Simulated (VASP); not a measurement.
# BaScO3 (Pm-3m) in VASP: single point with PBEsol

Aim: the single point of BaScO3 with PBEsol.

Everything below comes from runs of VASP 6.6.1. Logs are shortened: lines on timing, memory, paths and dates and some standing lists are left out, and cuts for length are marked.

**1. The cell of the first run**

Symmetry: Pm-3m, No. 221, cubic system. The conventional cell has a = 4.051 Å, b = 4.051 Å, c = 4.051 Å, α = 90.00°, β = 90.00°, γ = 90.00°. Ba (site symmetry m-3m) has 12 O at 2.86 Å and 8 Sc at 3.51 Å within 3.8 Å. Sc (site symmetry m-3m) has 6 O at 2.03 Å within 2.7 Å. O (site symmetry 4/mmm) has 2 Sc at 2.03 Å within 2.7 Å.

**2. Single point, PBEsol**

The input, INCAR:

```
ALGO = Normal ; EDIFF = 1E-6
ENCUT = 1340 ; GGA = PS
GGA_COMPAT = False ; ISIF = 2
ISMEAR = -1 ; LASPH = True
LCHARG = False ; LREAL = False
LWAVE = False ; NBANDS = 28
NELM = 120 ; PREC = Accurate
SIGMA = 0.1
```

The input, KPOINTS:

```
k-points
0
Gamma
  6 6 6
```

The input, POSCAR:

```
BaScO3
1.0
    4.0507144104      0.0000000000      0.0000000000
    0.0000000000      4.0507144104      0.0000000000
    0.0000000000      0.0000000000      4.0507144104
Ba Sc O
1 1 3
Direct
    0.0000000000      0.0000000000      0.0000000000
    0.5000000000      0.5000000000      0.5000000000
    0.5000000000      0.5000000000      0.0000000000
    0.5000000000      0.0000000000      0.5000000000
    0.0000000000      0.5000000000      0.5000000000
```

Potentials or basis: VASP PAW PBE potentials, release 64 (Ba_sv, Sc_sv, O_h).

Command:

```
$ cat potpaw_PBE.64/Ba_sv/POTCAR potpaw_PBE.64/Sc_sv/POTCAR potpaw_PBE.64/O_h/POTCAR > POTCAR
$ mpirun -np 1 vasp_std > vasp.out
```

OUTCAR:

```text
EDIFF = 1E-6
   ENCUT = 1340
   GGA = PS
   ISIF = 2
   ISMEAR = -1
   LASPH = True
   LREAL = False
   NELM = 120
   PREC = Accurate

 ion  position               nearest neighbor table
   1  0.000  0.000  0.000-   3 2.86   4 2.86   5 2.86   4 2.86   5 2.86   3 2.86   5 2.86   5 2.86
                             3 2.86   4 2.86   4 2.86   3 2.86   2 3.51   2 3.51   2 3.51   2 3.51
   2  0.500  0.500  0.500-   3 2.03   4 2.03   5 2.03   3 2.03   4 2.03   5 2.03   1 3.51   1 3.51
                             1 3.51   1 3.51   1 3.51   1 3.51   1 3.51   1 3.51
   3  0.500  0.500  0.000-   2 2.03   2 2.03   1 2.86   1 2.86   1 2.86   1 2.86
   4  0.500  0.000  0.500-   2 2.03   2 2.03   1 2.86   1 2.86   1 2.86   1 2.86
   5  0.000  0.500  0.500-   2 2.03   2 2.03   1 2.86   1 2.86   1 2.86   1 2.86

  LATTYP: Found a simple cubic cell.
 ALAT       =     4.0507144104

  Lattice vectors:

 A1 = (   4.0507144104,   0.0000000000,   0.0000000000)
 A2 = (   0.0000000000,   4.0507144104,   0.0000000000)
 A3 = (   0.0000000000,   0.0000000000,   4.0507144104)

Analysis of symmetry for initial positions (statically):
=====================================================================
 Subroutine PRICEL returns:
 Original cell was already a primitive cell.

 Routine SETGRP: Setting up the symmetry group for a
 simple cubic supercell.

 Subroutine GETGRP returns: Found 48 space group operations
 (whereof 48 operations were pure point group operations)
 out of a pool of 48 trial point group operations.

The static configuration has the point symmetry O_h .

Analysis of symmetry for dynamics (positions and initial velocities):
=====================================================================
 Subroutine PRICEL returns:
 Original cell was already a primitive cell.

 Routine SETGRP: Setting up the symmetry group for a
 simple cubic supercell.

 Subroutine GETGRP returns: Found 48 space group operations
 (whereof 48 operations were pure point group operations)
 out of a pool of 48 trial point group operations.

The dynamic configuration has the point symmetry O_h .

 Subroutine INISYM returns: Found 48 space group operations
 (whereof 48 operations are pure point group operations),
 and found     1 'primitive' translations

----------------------------------------------------------------------------------------

                                     Primitive cell

  volume of cell :      66.4653

  direct lattice vectors                    reciprocal lattice vectors
     4.050714410  0.000000000  0.000000000     0.246870033  0.000000000  0.000000000
     0.000000000  4.050714410  0.000000000     0.000000000  0.246870033  0.000000000
     0.000000000  0.000000000  4.050714410     0.000000000  0.000000000  0.246870033

  length of vectors
     4.050714410  4.050714410  4.050714410     0.246870033  0.246870033  0.246870033

  position of ions in fractional coordinates (direct lattice)
     0.000000000  0.000000000  0.000000000
     0.500000000  0.500000000  0.500000000
     0.500000000  0.500000000  0.000000000
     0.500000000  0.000000000  0.500000000
     0.000000000  0.500000000  0.500000000

  ion indices of the primitive-cell ions
   primitive index   ion index
                 1           1
                 2           2
                 3           3
                 4           4
                 5           5

----------------------------------------------------------------------------------------

 KPOINTS: k-points

Automatic generation of k-mesh.
 Grid dimensions read from file:
 generate k-points for:    6    6    6

 Generating k-lattice:

  Cartesian coordinates                     Fractional coordinates (reciprocal lattice)
     0.041145005  0.000000000  0.000000000     0.166666667  0.000000000  0.000000000
     0.000000000  0.041145005  0.000000000     0.000000000  0.166666667  0.000000000
     0.000000000  0.000000000  0.041145005     0.000000000  0.000000000  0.166666667

  Length of vectors
     0.041145005  0.041145005  0.041145005

  Shift w.r.t. Gamma in fractional coordinates (k-lattice)
     0.000000000  0.000000000  0.000000000

 Subroutine IBZKPT returns following result:
 ===========================================

 Found     20 irreducible k-points:

 Following reciprocal coordinates:
            Coordinates               Weight
  0.000000  0.000000  0.000000      1.000000
  0.166667  0.000000  0.000000      6.000000
  0.333333  0.000000  0.000000      6.000000
  0.500000  0.000000  0.000000      3.000000
  0.166667  0.166667  0.000000     12.000000
  0.333333  0.166667  0.000000     24.000000
[... 12 lines left out ...]
  0.500000  0.500000  0.333333      6.000000
  0.500000  0.500000  0.500000      1.000000
   k-points           NKPTS =     20   k-points in BZ     NKDIM =     20   number of bands    NBANDS=     28
   number of dos      NEDOS =    301   number of ions     NIONS =      5
   total plane-waves  NPLWV = 110592
   dimension x,y,z NGX =    48 NGY =   48 NGZ =   48
   dimension x,y,z NGXF=    96 NGYF=   96 NGZF=   96
   ions per type =               1   1   3
   NGX,Y,Z   is equivalent  to a cutoff of  19.70, 19.70, 19.70 a.u.
   NGXF,Y,Z  is equivalent  to a cutoff of  39.40, 39.40, 39.40 a.u.
 SYSTEM =  unknown system
   PREC   = accura    normal or accurate (medium, high low for compatibility)
   ISTART =      0    job   : 0-new  1-cont  2-samecut
   ICHARG =      2    charge: 1-file 2-atom 10-const
   ISPIN  =      1    spin polarized calculation?
   LNONCOLLINEAR =      F non collinear calculations
   LSORBIT =      F    spin-orbit coupling
   LASPH  =      T    aspherical Exc in radial PAW
   ENCUT  = 1340.0 eV  98.49 Ry    9.92 a.u.  12.09 12.09 12.09*2*pi/ulx,y,z
   NELM   =    120;   NELMIN=  2; NELMDL= -5     # of ELM steps
   EDIFF  = 0.1E-05   stopping-criterion for ELM
   LREAL  =      F    real-space projection
[... 7 lines left out ...]
   TEBEG  =    0.0;   TEEND  =   0.0 temperature during run
   PSTRESS=    0.0 pullay stress
   NELECT =      39.0000    total number of electrons
   NUPDOWN=      -1.0000    fix difference up-down
   EMIN   =  10.00;   EMAX   =-10.00  energy-range for DOS
   EFERMI =   0.00;   METHOD = LEGACY
   ISMEAR =    -1;   SIGMA  =   0.10  broadening in eV -4-tet -1-fermi 0-gaus
   EFERMI_NEDOS =   21; number of points for ismear=-14 and -15
   IALGO  =     38    algorithm
   IMIX   =      4    mixing-type and parameters
     AMIX     =   0.40;   BMIX     =  1.00
     AMIX_MAG =   1.60;   BMIX_MAG =  1.00
  volume/ion in A,a.u.               =      13.29        89.71
  Fermi-wavevector in a.u.,A,eV,Ry     =   1.370560  2.589983 25.557658  1.878435
  Thomas-Fermi vector in A             =   2.496335
   LORBIT       =      0    0 simple, 1 ext, 2 COOP (PROOUT), +10 PAW based schemes
   GGA     = PS    functional components
   LHFCALC =     F    Hartree Fock is set to
   AEXX    =    0.0000 exact exchange contribution
   IVDW    =     0    specifies the selected vdW correction
   LEPSILON=     F    determine dielectric tensor
   LRPA    =     F    only Hartree local field effects (RPA)
 non-spin polarized calculation
  energy-cutoff  :     1340.00
  volume of cell :       66.47
 maximum number of plane-waves:      7442
   NGX = 25   NGY = 25   NGZ = 25

 number of electron      38.9999998 magnetization

 Free energy of the ion-electron system (eV)
  ---------------------------------------------------
  ext. energy  EPLUGINS =         0.00000000
  ---------------------------------------------------
  free energy    TOTEN  =       -38.47562437 eV

  energy without entropy =      -38.32533391  energy(sigma->0) =      -38.40047914

 E-fermi :   2.5689     XC(G=0): -11.2952

 val. band max:        2.5646831867   @ k =   0.5000   0.3333   0.1667
 cond. band min:       2.5695794583   @ k =   0.5000   0.3333   0.0000
 fundamental gap:      0.0048962716
 Fermi energy:         2.5689288242

 k-point     1 :       0.0000    0.0000    0.0000
  band No.  band energies     occupation
      1     -43.1786      2.00000
      2     -22.0966      2.00000
      3     -22.0966      2.00000
      4     -22.0966      2.00000
      5     -22.0370      2.00000
      6     -13.6501      2.00000
[... 20 lines left out ...]
     27      10.4853      0.00000
     28      10.4853      0.00000

 k-point     2 :       0.1667    0.0000    0.0000
  band No.  band energies     occupation
      1     -43.1777      2.00000
      2     -22.2348      2.00000
      3     -22.0950      2.00000
      4     -22.0950      2.00000
      5     -21.9298      2.00000
      6     -13.6643      2.00000
[... 20 lines left out ...]
     27      10.4879      0.00000
     28      11.0969      0.00000

 k-point     3 :       0.3333    0.0000    0.0000
  band No.  band energies     occupation
      1     -43.1759      2.00000
      2     -22.3860      2.00000
      3     -22.0917      2.00000
      4     -22.0917      2.00000
      5     -21.8361      2.00000
      6     -13.7976      2.00000
[... 20 lines left out ...]
     27      11.0902      0.00000
     28      11.5375      0.00000

 k-point     4 :       0.5000    0.0000    0.0000
  band No.  band energies     occupation
      1     -43.1750      2.00000
      2     -22.4490      2.00000
      3     -22.0900      2.00000
      4     -22.0900      2.00000
      5     -21.7996      2.00000
      6     -13.8810      2.00000
[... 454 lines left out ...]
     27      11.7200      0.00000
     28      12.5628      0.00000

 k-point    19 :       0.5000    0.5000    0.3333
  band No.  band energies     occupation
      1     -43.1688      2.00000
      2     -22.3070      2.00000
      3     -22.3070      2.00000
      4     -22.2514      2.00000
      5     -21.8313      2.00000
      6     -12.7260      2.00000
[... 20 lines left out ...]
     27      12.0451      0.00000
     28      12.9665      0.00000

 k-point    20 :       0.5000    0.5000    0.5000
  band No.  band energies     occupation
      1     -43.1679      2.00000
      2     -22.3045      2.00000
      3     -22.3045      2.00000
      4     -22.3045      2.00000
      5     -21.8166      2.00000
      6     -12.4988      2.00000
[... 20 lines left out ...]
     27      12.8216      0.00000
     28      12.8216      0.00000

------------------------ aborting loop because EDIFF is reached ----------------------------------------

  FORCE on cell =-STRESS in cart. coord.  units (eV):
  Direction    XX          YY          ZZ          XY          YZ          ZX
  --------------------------------------------------------------------------------------
  -------------------------------------------------------------------------------------
  Total        4.9086119      4.9086119      4.9086119     -0.0000000      0.0000000      0.0000000
  in kB      118.3244254    118.3244254    118.3244254     -0.0000000      0.0000000      0.0000000
  external PRESSURE =     118.3244254 kB  Pullay stress =       0.0000000 kB

 VOLUME and BASIS-vectors are now :
 -----------------------------------------------------------------------------
  energy-cutoff  :     1340.00
  volume of cell :       66.47
      direct lattice vectors                 reciprocal lattice vectors
     4.050714410  0.000000000  0.000000000     0.246870033  0.000000000  0.000000000
     0.000000000  4.050714410  0.000000000     0.000000000  0.246870033  0.000000000
     0.000000000  0.000000000  4.050714410     0.000000000  0.000000000  0.246870033

 POSITION                                       TOTAL-FORCE (eV/Angst)
 -----------------------------------------------------------------------------------
      0.00000      0.00000      0.00000         0.000000      0.000000      0.000000
      2.02536      2.02536      2.02536         0.000000      0.000000      0.000000
      2.02536      2.02536      0.00000         0.000000      0.000000      0.000000
      2.02536      0.00000      2.02536         0.000000      0.000000      0.000000
      0.00000      2.02536      2.02536         0.000000      0.000000      0.000000
 -----------------------------------------------------------------------------------
    total drift:                                0.000000     -0.000000     -0.000000

  FREE ENERGIE OF THE ION-ELECTRON SYSTEM (eV)
  ---------------------------------------------------
  free  energy   TOTEN  =       -38.4756243733 eV

  energy  without entropy=      -38.3253339148  energy(sigma->0) =      -38.40047914
```

Wall time 2.8 min (1 thread of Intel Xeon 6975P-C (Granite Rapids), shared host); peak memory 0.41 GiB.

Results:

```
Free energy            : -38.4756 eV
Pressure               : 11.8 GPa
Band gap on the k mesh : zero (an odd number of electrons rules out a gap without spin polarisation)
```

Levels at points of the mesh, in eV from the Fermi level:
| k point | band 16 | band 17 | band 18 | band 19 | band 20 | band 21 | band 22 | band 23 | band 24 | band 25 |
| --- | --- | --- | --- | --- | --- | --- | --- | --- | --- | --- |
| (0.00, 0.00, 0.00) | -0.80 | -0.80 | 0.28 | 0.28 | 0.28 | 4.60 | 4.60 | 4.60 | 5.09 | 5.09 |
| (0.50, 0.00, 0.00) | -1.61 | -1.25 | -1.25 | -0.08 | -0.08 | 5.12 | 6.72 | 6.72 | 7.08 | 7.53 |
| (0.50, 0.50, 0.00) | -2.09 | -0.64 | -0.60 | -0.60 | 0.15 | 6.68 | 6.68 | 7.20 | 7.53 | 8.45 |
| (0.50, 0.50, 0.50) | -1.86 | -1.86 | 0.24 | 0.24 | 0.24 | 6.86 | 6.86 | 6.86 | 7.66 | 7.66 |

Caveat: the cell stands under pressure; the PAW data sets were made with another functional, which shifts forces and pressure a little; spin-orbit coupling is left out, which moves the levels of the heavy elements; an odd number of electrons without spin polarisation forces a metal; a magnetic or distorted state may lie lower.
